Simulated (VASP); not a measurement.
# KMnAs: input slips in a magnetic run and what they do, part 2 of 2

Some runs on the magnet KMnAs get a fault in the input on purpose. Which of them show, and how? The starting structure is a computed structure from the Materials Project. The reference starts from ferromagnetic moments.

VASP 6.6.1.

Results so far: reference 3.68 μB on Mn; spin polarisation switched off 0.00 μB on Mn.

## 5. Run with starting moments of zero

Level of this step: PBEsol, zero-moment start; plane waves and PAW (As, Mn_pv, K_sv) (VASP).

A slip made on purpose: starting moments of zero. Against step 2 the input has MAGMOM = 0 0 0 0 0 0 (also changed: NELM and NBANDS).

Input file INCAR:

```
SYSTEM = KMnAs
PREC = Accurate
ENCUT = 400
EDIFF = 1E-07
NELM = 60
ISMEAR = 1
SIGMA = 0.15
LREAL = .FALSE.
ALGO = Normal
GGA = PS
NBANDS = 36
ISPIN = 2
MAGMOM = 0 0 0 0 0 0
LASPH = .TRUE.
LMAXMIX = 4
LORBIT = 11
LWAVE = .FALSE.
LCHARG = .FALSE.
KPAR = 8
```

Input file POSCAR:

```
KMnAs
1.0
    4.3718670000      0.0000000000      0.0000000000
    0.0000000000      4.3718670000      0.0000000000
    0.0000000000      0.0000000000      7.9746310000
As Mn K
2 2 2
Direct
    0.0000000000      0.5000000000      0.8292650000
    0.5000000000      0.0000000000      0.1707350000
    0.0000000000      0.0000000000      0.0000000000
    0.5000000000      0.5000000000      0.0000000000
    0.0000000000      0.5000000000      0.3471420000
    0.5000000000      0.0000000000      0.6528580000
```

Input file KPOINTS:

```
Automatic mesh
0
Gamma
8 8 4
0 0 0
```

The projector-augmented-wave data sets are As, Mn_pv and K_sv (PBE family, release 64).

Launch:

```
$ mpirun -np 8 vasp_std
```

The program printed:

```text
[... set-up lines as in an earlier step ...]
 entering main loop
       N       E                     dE             d eps       ncg     rms          rms(c)
DAV:   1     0.431135936158E+03    0.43114E+03   -0.24585E+04  7376   0.120E+03
DAV:   2    -0.795213156668E+00   -0.43193E+03   -0.41861E+03  6700   0.371E+02
DAV:   3    -0.343247284626E+02   -0.33530E+02   -0.32916E+02  9332   0.996E+01
DAV:   4    -0.354911257181E+02   -0.11664E+01   -0.11567E+01  8712   0.147E+01
[...]
DAV:  25    -0.311681649222E+02   -0.10943E-04   -0.43004E-06  5828   0.139E-02    0.182E-03
DAV:  26    -0.311681652858E+02   -0.36358E-06   -0.54839E-07  5128   0.489E-03    0.656E-04
DAV:  27    -0.311681652782E+02    0.75734E-08   -0.17608E-07  3756   0.146E-03
   1 F= -.31168165E+02 E0= -.31163997E+02  d E =-.125054E-01  mag=     0.0000
```

Run time: 95 s. Hardware: 8 MPI ranks of Intel Xeon Platinum 8375C at 2.90GHz (Ice Lake), shared host; peak memory 3.4 GiB; 12 min of CPU time.

From OUTCAR (step 5):

```text
  Total      -11.8665079    -11.8665079     -7.5679319      0.0000000     -0.0000000      0.0000000
  in kB     -124.7352025   -124.7352025    -79.5505736      0.0000000     -0.0000000      0.0000000
  external PRESSURE =    -109.6736596 kB  Pullay stress =       0.0000000 kB

 POSITION                                       TOTAL-FORCE (eV/Angst)
 -----------------------------------------------------------------------------------
      0.00000      2.18593      6.61308         0.000000      0.000000      1.772249
      2.18593      0.00000      1.36155         0.000000      0.000000     -1.772249
      0.00000      0.00000      0.00000         0.000000     -0.000000     -0.000000
      2.18593      2.18593      0.00000         0.000000      0.000000     -0.000000
      0.00000      2.18593      2.76833         0.000000     -0.000000     -0.339431
      2.18593      0.00000      5.20630         0.000000      0.000000      0.339431
 -----------------------------------------------------------------------------------
    total drift:                                0.000000      0.000000      0.000000

  FREE ENERGIE OF THE ION-ELECTRON SYSTEM (eV)
  ---------------------------------------------------
  free  energy   TOTEN  =       -31.1681652782 eV

  energy  without entropy=      -31.1556598564  energy(sigma->0) =      -31.16399680

 magnetization (x)
# of ion       s       p       d       tot
------------------------------------------
    1        0.000   0.000   0.000   0.000
    2        0.000   0.000   0.000   0.000
    3        0.000   0.000  -0.000  -0.000
    4        0.000   0.000  -0.000  -0.000
    5        0.000   0.000   0.000   0.000
    6        0.000   0.000   0.000   0.000
--------------------------------------------------
tot          0.000   0.000  -0.000   0.000

[... 1 part as in an earlier step ...]

[... 2 further parts left out ...]
[key lines of the parts left out:]
E-fermi :   3.0851
```

Starting moments of zero: the moments inside the Mn spheres have a mean size of 0.00 μB, and the cell carries 0.00 μB, with no gap.

## 6. Run with a smearing far too wide

A slip made on purpose: a smearing far too wide. Against step 2 the input has ISMEAR = -1 and SIGMA = 0.8 (also changed: NELM).

Input file INCAR:

```
SYSTEM = KMnAs
PREC = Accurate
ENCUT = 400
EDIFF = 1E-07
NELM = 60
ISMEAR = -1
SIGMA = 0.8
LREAL = .FALSE.
ALGO = Normal
GGA = PS
NBANDS = 42
ISPIN = 2
MAGMOM = 0 0 4.8 4.8 0 0
LASPH = .TRUE.
LMAXMIX = 4
LORBIT = 11
LWAVE = .FALSE.
LCHARG = .FALSE.
KPAR = 8
```

POSCAR is that of step 5.

KPOINTS is that of step 5.

Launch:

```
$ mpirun -np 8 vasp_std
```

The program printed:

```text
[... set-up lines as in an earlier step ...]
 entering main loop
       N       E                     dE             d eps       ncg     rms          rms(c)
DAV:   1     0.424711107755E+03    0.42471E+03   -0.23856E+04  8424   0.102E+03
DAV:   2    -0.888602514443E+01   -0.43360E+03   -0.41532E+03  7878   0.333E+02
DAV:   3    -0.387180830926E+02   -0.29832E+02   -0.29284E+02 10788   0.864E+01
DAV:   4    -0.397324413694E+02   -0.10144E+01   -0.10021E+01 10624   0.119E+01
[...]
DAV:  23    -0.380514600736E+02   -0.90083E-06   -0.79651E-06  9204   0.847E-03    0.127E-03
DAV:  24    -0.380514601688E+02   -0.95214E-07   -0.11616E-06  7596   0.195E-03    0.614E-04
DAV:  25    -0.380514602393E+02   -0.70481E-07   -0.83455E-07  4282   0.929E-04
   1 F= -.38051460E+02 E0= -.32310591E+02  d E =-.114817E+02  mag=     0.0005
```

Wall time 1.7 min (8 MPI ranks); peak memory 3.5 GiB.

OUTCAR, selected parts (step 6):

```text
  Total       -5.5421200     -5.5421200     -2.9026698      0.0000000      0.0000000      0.0000000
  in kB      -58.2561834    -58.2561834    -30.5115123      0.0000000      0.0000000      0.0000000
  external PRESSURE =     -49.0079597 kB  Pullay stress =       0.0000000 kB

 POSITION                                       TOTAL-FORCE (eV/Angst)
 -----------------------------------------------------------------------------------
      0.00000      2.18593      6.61308        -0.000000      0.000000      0.986330
      2.18593      0.00000      1.36155         0.000000     -0.000000     -0.986330
      0.00000      0.00000      0.00000        -0.000000     -0.000000      0.000000
      2.18593      2.18593      0.00000        -0.000000      0.000000      0.000000
      0.00000      2.18593      2.76833        -0.000000      0.000000     -0.145865
      2.18593      0.00000      5.20630         0.000000     -0.000000      0.145865
 -----------------------------------------------------------------------------------
    total drift:                                0.000000      0.000000      0.000000

  FREE ENERGIE OF THE ION-ELECTRON SYSTEM (eV)
  ---------------------------------------------------
  free  energy   TOTEN  =       -38.0514602393 eV

  energy  without entropy=      -26.5697219553  energy(sigma->0) =      -32.31059110

 magnetization (x)
# of ion       s       p       d       tot
------------------------------------------
    1       -0.000  -0.000   0.000  -0.000
    2       -0.000  -0.000   0.000  -0.000
    3        0.000   0.000   0.000   0.000
    4        0.000   0.000   0.000   0.000
    5       -0.000   0.000  -0.000  -0.000
    6       -0.000   0.000  -0.000  -0.000
--------------------------------------------------
tot          0.000  -0.000   0.000   0.000

[... 2 parts as in an earlier step ...]

[... 1 further part left out ...]
[key lines of the parts left out:]
E-fermi :   3.0250
```

The log as kept lacks single lines of electronic cycles.

A smearing far too wide: the moments inside the Mn spheres have a mean size of 0.00 μB, and the cell carries 0.00 μB, with no gap.

## 7. Run with a k mesh far too coarse

A slip made on purpose: a k mesh far too coarse. Against step 2 the input has a 1×1×1 mesh (also changed: NELM, NCORE and KPAR).

INCAR: that of step 6 with these lines changed.

```diff
@@ -5,4 +5,4 @@
 NELM = 60
-ISMEAR = -1
-SIGMA = 0.8
+ISMEAR = 1
+SIGMA = 0.15
 LREAL = .FALSE.
@@ -18,2 +18,2 @@
 LCHARG = .FALSE.
-KPAR = 8
+NCORE = 8
```

POSCAR is that of step 6.

Input file KPOINTS:

```
Automatic mesh
0
Gamma
1 1 1
0 0 0
```

Launch:

```
$ mpirun -np 8 vasp_std
```

The program printed:

```text
[banner, memory and clock lines left out]
running    8 mpi-ranks, on    1 nodes
[...]
[... a notice as in an earlier step ...]

 [... a notice as in an earlier step ...]

 LDA part: xc-table for (Slater+PW92), standard interpolation
 POSCAR, INCAR and KPOINTS ok, starting setup
[...]
entering main loop
       N       E                     dE             d eps       ncg     rms          rms(c)
DAV:   1     0.430044393375E+03    0.43004E+03   -0.23542E+04   184   0.101E+03
DAV:   2    -0.602647412543E+00   -0.43065E+03   -0.41116E+03   178   0.332E+02
DAV:   3    -0.304517810684E+02   -0.29849E+02   -0.28848E+02   246   0.862E+01
DAV:   4    -0.316380377746E+02   -0.11863E+01   -0.11781E+01   240   0.118E+01
[...]
DAV:  21    -0.292926959108E+02   -0.13718E-04   -0.49679E-05   194   0.263E-02    0.606E-03
DAV:  22    -0.292926989607E+02   -0.30499E-05   -0.64072E-06   188   0.123E-02    0.446E-03
DAV:  23    -0.292926989905E+02   -0.29824E-07   -0.53413E-07   182   0.510E-03
   1 F= -.29292699E+02 E0= -.29282988E+02  d E =-.291327E-01  mag=     6.7362
```

It took 7.2 s on 8 MPI ranks; peak memory 0.95 GiB; 48 s of CPU time.

From OUTCAR (step 7):

```text
  Total       -2.1924930     -2.1924930     -1.8182900      0.0000000     -0.0000000      0.0000000
  in kB      -23.0464648    -23.0464648    -19.1130178      0.0000000     -0.0000000      0.0000000
  external PRESSURE =     -21.7353158 kB  Pullay stress =       0.0000000 kB

 POSITION                                       TOTAL-FORCE (eV/Angst)
 -----------------------------------------------------------------------------------
      0.00000      2.18593      6.61308         0.000000     -0.000000      2.906996
      2.18593      0.00000      1.36155        -0.000000      0.000000     -2.906996
      0.00000      0.00000      0.00000        -0.000000      0.000000      0.000000
      2.18593      2.18593      0.00000         0.000000     -0.000000      0.000000
      0.00000      2.18593      2.76833        -0.000000      0.000000     -0.219328
      2.18593      0.00000      5.20630        -0.000000      0.000000      0.219328
 -----------------------------------------------------------------------------------
    total drift:                                0.000000      0.000000      0.000000

  FREE ENERGIE OF THE ION-ELECTRON SYSTEM (eV)
  ---------------------------------------------------
  free  energy   TOTEN  =       -29.2926989905 eV

  energy  without entropy=      -29.2635663331  energy(sigma->0) =      -29.28298810

 magnetization (x)
# of ion       s       p       d       tot
------------------------------------------
    1        0.076  -0.165   0.001  -0.087
    2        0.076  -0.165   0.001  -0.087
    3        0.042   0.038   2.861   2.942
    4        0.042   0.038   2.861   2.942
    5        0.032  -0.001   0.003   0.035
    6        0.032  -0.001   0.003   0.035
--------------------------------------------------
tot          0.300  -0.254   5.732   5.778

[... 1 part as in an earlier step ...]

[... 2 further parts left out ...]
[key lines of the parts left out:]
E-fermi :   3.4689
```

A k mesh far too coarse: the moments inside the Mn spheres have a mean size of 2.94 μB, and the cell carries 6.74 μB.

## 8. All runs side by side

```
                           run          ended  mean size of the moment on Mn (μB)  cell (μB)  gap on the mesh (eV)  core minutes
                     reference      converged                                3.68       8.11                  none          8.93
      too few electronic steps  not converged                                   -          -                     -          2.67
spin polarisation switched off      converged                                 0.0          -                  none          3.87
      starting moments of zero      converged                                 0.0        0.0                  none          12.7
       a smearing far too wide      converged                                 0.0        0.0                  none          13.9
       a k mesh far too coarse      converged                                2.94       6.74                     -          0.96
```

Core minutes are wall time times ranks of the run shown, on a shared host.

## 9. Outcome

- mean size of the moment on Mn, reference: 3.68 μB
- mean size of the moment on Mn, spin polarisation switched off: 0.00 μB
- mean size of the moment on Mn, starting moments of zero: 0.00 μB
- mean size of the moment on Mn, a smearing far too wide: 0.00 μB
- mean size of the moment on Mn, a k mesh far too coarse: 2.94 μB
- run with too few electronic steps: not converged

The run with too few electronic steps didn't converge. Finished, but with signs in the output that stand out against the reference: spin polarisation switched off, with the Mn moment changed from 3.68 to 0.00 μB and the energy by +290 meV an atom (signs: no moments, where the reference has up to 3.68 μB, a stress of up to 12.5 GPa and forces of up to 1.77 eV/Å); starting moments of zero, with the Mn moment changed from 3.68 to 0.00 μB and the energy by +290 meV an atom (signs: no moments, where the reference has up to 3.68 μB, a stress of up to 12.5 GPa and forces of up to 1.77 eV/Å); a smearing far too wide, with the Mn moment changed from 3.68 to 0.00 μB (signs: a largest site moment of 0.00 μB against 3.68 μB, a stress of up to 5.8 GPa, a large entropy term in the energy and forces of up to 0.99 eV/Å); a k mesh far too coarse, with the Mn moment changed from 3.68 to 2.94 μB and the energy by +604 meV an atom (signs: forces of up to 2.91 eV/Å and a total moment of 6.7 μB a cell against 8.1 μB). Further runs on this material are not shown.

[Lines on the potential files, build, host, timing and source positions are cut from VASP's logs without a mark.]

[Logs are printed without paths, hosts, clocks, repeated set-up lines and the standing remarks that a program may print on its own settings, such as how far it seeks lower states.]

[Hosts, paths, dates, database ids (printed as entryN), source tags and the programs' standing remarks are cut or masked in the printed files.]
